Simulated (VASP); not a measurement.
# Sr3BiP (Pm-3m) in VASP: single point with r2SCAN

Aim: the single point of Sr3BiP with r2SCAN.

Program: VASP 6.6.1. These are calculated values, not measurements. Logs are shortened: lines on timing, memory, paths and dates and some standing lists are left out, and cuts for length are marked.

## (1) The cell of the first run

The structure is cubic, space group Pm-3m (No. 221). Conventional cell: a = 5.777 Å, b = 5.777 Å, c = 5.777 Å, α = 90.00°, β = 90.00°, γ = 90.00°. Within 3.8 Å of Sr (site symmetry 4/mmm) lie 2 P at 2.89 Å. Bi (site symmetry m-3m) has 12 Sr at 4.08 Å and 8 P at 5.00 Å within 5.4 Å. Within 3.8 Å of P (site symmetry m-3m) lie 6 Sr at 2.89 Å.

## (2) Single point, r2SCAN

The input, POSCAR:

```
Sr3BiP
1.0
    5.7767490000      0.0000000000      0.0000000000
    0.0000000000      5.7767490000      0.0000000000
    0.0000000000      0.0000000000      5.7767490000
Sr Bi P
3 1 1
Direct
    0.0000000000      0.5000000000      0.5000000000
    0.5000000000      0.0000000000      0.5000000000
    0.5000000000      0.5000000000      0.0000000000
    0.0000000000      0.0000000000      0.0000000000
    0.5000000000      0.5000000000      0.5000000000
```

The input, INCAR.step1:

```
PREC = Accurate
ENCUT = 520
ISMEAR = -1
SIGMA = 0.05
LREAL = False
LASPH = True
NELM = 80
NBANDS = 33
GGA = PE
ALGO = Normal
EDIFF = 1E-4
LWAVE = True
LCHARG = False
```

The input, INCAR.step2:

```
PREC = Accurate
ENCUT = 520
EDIFF = 1E-6
ISMEAR = -1
SIGMA = 0.05
LREAL = False
LASPH = True
NELM = 80
ALGO = Normal
ISIF = 2
LWAVE = False
LCHARG = False
METAGGA = R2SCAN
LMIXTAU = True
NBANDS = 33
ISTART = 1
```

The input, KPOINTS:

```
regular mesh
0
Gamma
  5 5 5
```

Potentials or basis: VASP PAW PBE potentials, release 64 (Sr_sv, Bi_d, P).

Command:

```bash
$ cat potpaw_PBE.64/Sr_sv/POTCAR potpaw_PBE.64/Bi_d/POTCAR potpaw_PBE.64/P/POTCAR > POTCAR
$ cp INCAR.step1 INCAR
$ mpirun -np 1 vasp_std > vasp.out
$ cp INCAR.step2 INCAR
$ mpirun -np 1 vasp_std > vasp.out
```

OUTCAR:

```text
PREC = Accurate
   ENCUT = 520
   EDIFF = 1E-6
   ISMEAR = -1
   LREAL = False
   LASPH = True
   NELM = 80
   ISIF = 2
   METAGGA = R2SCAN
   ISTART = 1

 ion  position               nearest neighbor table
   1  0.000  0.500  0.500-   5 2.89   5 2.89   4 4.08   2 4.08   3 4.08   4 4.08   2 4.08   4 4.08
                             4 4.08   2 4.08   3 4.08   3 4.08   3 4.08   2 4.08
   2  0.500  0.000  0.500-   5 2.89   5 2.89   4 4.08   1 4.08   3 4.08   4 4.08   1 4.08   3 4.08
                             3 4.08   3 4.08   1 4.08   4 4.08   4 4.08   1 4.08
   3  0.500  0.500  0.000-   5 2.89   5 2.89   4 4.08   1 4.08   1 4.08   2 4.08   2 4.08   2 4.08
                             4 4.08   2 4.08   1 4.08   4 4.08   1 4.08   4 4.08
   4  0.000  0.000  0.000-   1 4.08   2 4.08   3 4.08   1 4.08   2 4.08   1 4.08   3 4.08   1 4.08
                             2 4.08   3 4.08   2 4.08   3 4.08
   5  0.500  0.500  0.500-   1 2.89   2 2.89   3 2.89   3 2.89   2 2.89   1 2.89

  LATTYP: Found a simple cubic cell.
 ALAT       =     5.7767490000

  Lattice vectors:

 A1 = (   5.7767490000,   0.0000000000,   0.0000000000)
 A2 = (   0.0000000000,   5.7767490000,   0.0000000000)
 A3 = (   0.0000000000,   0.0000000000,   5.7767490000)

Analysis of symmetry for initial positions (statically):
=====================================================================
 Subroutine PRICEL returns:
 Original cell was already a primitive cell.

 Routine SETGRP: Setting up the symmetry group for a
 simple cubic supercell.

 Subroutine GETGRP returns: Found 48 space group operations
 (whereof 48 operations were pure point group operations)
 out of a pool of 48 trial point group operations.

The static configuration has the point symmetry O_h .

Analysis of symmetry for dynamics (positions and initial velocities):
=====================================================================
 Subroutine PRICEL returns:
 Original cell was already a primitive cell.

 Routine SETGRP: Setting up the symmetry group for a
 simple cubic supercell.

 Subroutine GETGRP returns: Found 48 space group operations
 (whereof 48 operations were pure point group operations)
 out of a pool of 48 trial point group operations.

The dynamic configuration has the point symmetry O_h .

 Subroutine INISYM returns: Found 48 space group operations
 (whereof 48 operations are pure point group operations),
 and found     1 'primitive' translations

----------------------------------------------------------------------------------------

                                     Primitive cell

  volume of cell :     192.7749

  direct lattice vectors                    reciprocal lattice vectors
     5.776749000  0.000000000  0.000000000     0.173107746  0.000000000  0.000000000
     0.000000000  5.776749000  0.000000000     0.000000000  0.173107746  0.000000000
     0.000000000  0.000000000  5.776749000     0.000000000  0.000000000  0.173107746

  length of vectors
     5.776749000  5.776749000  5.776749000     0.173107746  0.173107746  0.173107746

  position of ions in fractional coordinates (direct lattice)
     0.000000000  0.500000000  0.500000000
     0.500000000  0.000000000  0.500000000
     0.500000000  0.500000000  0.000000000
     0.000000000  0.000000000  0.000000000
     0.500000000  0.500000000  0.500000000

  ion indices of the primitive-cell ions
   primitive index   ion index
                 1           1
                 2           2
                 3           3
                 4           4
                 5           5

----------------------------------------------------------------------------------------

 KPOINTS: regular mesh

Automatic generation of k-mesh.
 Grid dimensions read from file:
 generate k-points for:    5    5    5

 Generating k-lattice:

  Cartesian coordinates                     Fractional coordinates (reciprocal lattice)
     0.034621549  0.000000000  0.000000000     0.200000000  0.000000000  0.000000000
     0.000000000  0.034621549  0.000000000     0.000000000  0.200000000  0.000000000
     0.000000000  0.000000000  0.034621549     0.000000000  0.000000000  0.200000000

  Length of vectors
     0.034621549  0.034621549  0.034621549

  Shift w.r.t. Gamma in fractional coordinates (k-lattice)
     0.000000000  0.000000000  0.000000000

 Subroutine IBZKPT returns following result:
 ===========================================

 Found     10 irreducible k-points:

 Following reciprocal coordinates:
            Coordinates               Weight
  0.000000  0.000000  0.000000      1.000000
  0.200000  0.000000  0.000000      6.000000
  0.400000  0.000000  0.000000      6.000000
  0.200000  0.200000  0.000000     12.000000
  0.400000  0.200000  0.000000     24.000000
  0.400000  0.400000  0.000000     12.000000
  0.200000  0.200000  0.200000      8.000000
  0.400000  0.200000  0.200000     24.000000
  0.400000  0.400000  0.200000     24.000000
  0.400000  0.400000  0.400000      8.000000
   k-points           NKPTS =     10   k-points in BZ     NKDIM =     10   number of bands    NBANDS=     33
   number of dos      NEDOS =    301   number of ions     NIONS =      5
   total plane-waves  NPLWV = 110592
   dimension x,y,z NGX =    48 NGY =   48 NGZ =   48
   dimension x,y,z NGXF=    96 NGYF=   96 NGZF=   96
   ions per type =               3   1   1
   NGX,Y,Z   is equivalent  to a cutoff of  13.81, 13.81, 13.81 a.u.
   NGXF,Y,Z  is equivalent  to a cutoff of  27.63, 27.63, 27.63 a.u.
 SYSTEM =  unknown system
   PREC   = accura    normal or accurate (medium, high low for compatibility)
   ISTART =      1    job   : 0-new  1-cont  2-samecut
   ICHARG =      0    charge: 1-file 2-atom 10-const
   ISPIN  =      1    spin polarized calculation?
   LNONCOLLINEAR =      F non collinear calculations
   LSORBIT =      F    spin-orbit coupling
   LASPH  =      T    aspherical Exc in radial PAW
   ENCUT  =  520.0 eV  38.22 Ry    6.18 a.u.  10.74 10.74 10.74*2*pi/ulx,y,z
   NELM   =     80;   NELMIN=  2; NELMDL=  0     # of ELM steps
   EDIFF  = 0.1E-05   stopping-criterion for ELM
   LREAL  =      F    real-space projection
   EDIFFG = 0.1E-04   stopping-criterion for IOM
   NSW    =      0    number of steps for IOM
   IBRION =     -1    ionic relax: 0-MD 1-quasi-New 2-CG
   NFREE  =      0    steps in history (QN), initial steepest desc. (CG)
   ISIF   =      2    stress and relaxation
   ISYM   =      2    0-nonsym 1-usesym 2-fastsym
   POTIM  = 0.5000    time-step for ionic-motion
   TEBEG  =    0.0;   TEEND  =   0.0 temperature during run
   PSTRESS=    0.0 pullay stress
   NELECT =      50.0000    total number of electrons
   NUPDOWN=      -1.0000    fix difference up-down
   EMIN   =  10.00;   EMAX   =-10.00  energy-range for DOS
   EFERMI =   0.00;   METHOD = LEGACY
   ISMEAR =    -1;   SIGMA  =   0.05  broadening in eV -4-tet -1-fermi 0-gaus
   EFERMI_NEDOS =   21; number of points for ismear=-14 and -15
   IALGO  =     38    algorithm
   IMIX   =      4    mixing-type and parameters
     AMIX     =   0.40;   BMIX     =  1.00
     AMIX_MAG =   1.60;   BMIX_MAG =  1.00
  volume/ion in A,a.u.               =      38.55       260.18
  Fermi-wavevector in a.u.,A,eV,Ry     =   1.044034  1.972938 14.830447  1.090007
  Thomas-Fermi vector in A             =   2.178769
   LORBIT       =      0    0 simple, 1 ext, 2 COOP (PROOUT), +10 PAW based schemes
   METAGGA = R2SCAN    functional components
   LHFCALC =     F    Hartree Fock is set to
   AEXX    =    0.0000 exact exchange contribution
   IVDW    =     0    specifies the selected vdW correction
   LEPSILON=     F    determine dielectric tensor
   LRPA    =     F    only Hartree local field effects (RPA)
 non-spin polarized calculation
  energy-cutoff  :      520.00
  volume of cell :      192.77
 maximum number of plane-waves:      5220
 NGX is ok and might be reduce to    48
   NGX = 21   NGY = 21   NGZ = 21

 number of electron      50.0000003 magnetization

 Free energy of the ion-electron system (eV)
  ---------------------------------------------------
  ext. energy  EPLUGINS =         0.00000000
  ---------------------------------------------------
  free energy    TOTEN  =      -118.31666098 eV

  energy without entropy =     -118.31632975  energy(sigma->0) =     -118.31649537

 E-fermi :   2.8236     XC(G=0):  -8.6491

 val. band max:        2.6134470096   @ k =   0.0000   0.0000   0.0000
 cond. band min:       2.9770910424   @ k =   0.0000   0.0000   0.0000
 fundamental gap:      0.3636440328
 Fermi energy:         2.8235967463

 k-point     1 :       0.0000    0.0000    0.0000
  band No.  band energies     occupation
      1     -34.3964      2.00000
      2     -34.3678      2.00000
      3     -34.3678      2.00000
      4     -19.3981      2.00000
      5     -19.3981      2.00000
      6     -19.3981      2.00000
[... 25 lines left out ...]
     32       6.9112      0.00000
     33       6.9114      0.00000

 k-point     2 :       0.2000    0.0000    0.0000
  band No.  band energies     occupation
      1     -34.3940      2.00000
      2     -34.3701      2.00000
      3     -34.3677      2.00000
      4     -19.3982      2.00000
      5     -19.3982      2.00000
      6     -19.3981      2.00000
[... 25 lines left out ...]
     32       6.6108      0.00000
     33       7.1582      0.00000
[... 250 lines left out ...]
     32       6.5934      0.00000
     33       6.6641      0.00000

 k-point    10 :       0.4000    0.4000    0.4000
  band No.  band energies     occupation
      1     -34.3789      2.00000
      2     -34.3761      2.00000
      3     -34.3761      2.00000
      4     -19.3983      2.00000
      5     -19.3982      2.00000
      6     -19.3982      2.00000
[... 25 lines left out ...]
     32       6.2843      0.00000
     33       7.2630      0.00000

------------------------ aborting loop because EDIFF is reached ----------------------------------------

  FORCE on cell =-STRESS in cart. coord.  units (eV):
  Direction    XX          YY          ZZ          XY          YZ          ZX
  --------------------------------------------------------------------------------------
  -------------------------------------------------------------------------------------
  Total       -0.3338060     -0.3338060     -0.3338060      0.0000000      0.0000000      0.0000000
  in kB       -2.7743047     -2.7743047     -2.7743047      0.0000000      0.0000000      0.0000000
  external PRESSURE =      -2.7743047 kB  Pullay stress =       0.0000000 kB

 VOLUME and BASIS-vectors are now :
 -----------------------------------------------------------------------------
  energy-cutoff  :      520.00
  volume of cell :      192.77
      direct lattice vectors                 reciprocal lattice vectors
     5.776749000  0.000000000  0.000000000     0.173107746  0.000000000  0.000000000
     0.000000000  5.776749000  0.000000000     0.000000000  0.173107746  0.000000000
     0.000000000  0.000000000  5.776749000     0.000000000  0.000000000  0.173107746

 POSITION                                       TOTAL-FORCE (eV/Angst)
 -----------------------------------------------------------------------------------
      0.00000      2.88837      2.88837         0.000000      0.000000      0.000000
      2.88837      0.00000      2.88837         0.000000      0.000000      0.000000
      2.88837      2.88837      0.00000         0.000000      0.000000      0.000000
      0.00000      0.00000      0.00000         0.000000      0.000000      0.000000
      2.88837      2.88837      2.88837         0.000000      0.000000      0.000000
 -----------------------------------------------------------------------------------
    total drift:                                0.000000      0.000000     -0.000000

  FREE ENERGIE OF THE ION-ELECTRON SYSTEM (eV)
  ---------------------------------------------------
  free  energy   TOTEN  =      -118.3166609765 eV

  energy  without entropy=     -118.3163297537  energy(sigma->0) =     -118.31649537
```

It took 9.3 min on 1 thread of Intel Xeon 8259CL, shared host; peak memory 0.4 GiB.

Results:

- Free energy: -118.3167 eV
- Pressure: -0.3 GPa
- Band gap on the k mesh: 0.36 eV

Caveat: the PAW data sets were made with another functional, which shifts forces and pressure a little; spin-orbit coupling is left out, which moves the levels of the heavy elements.
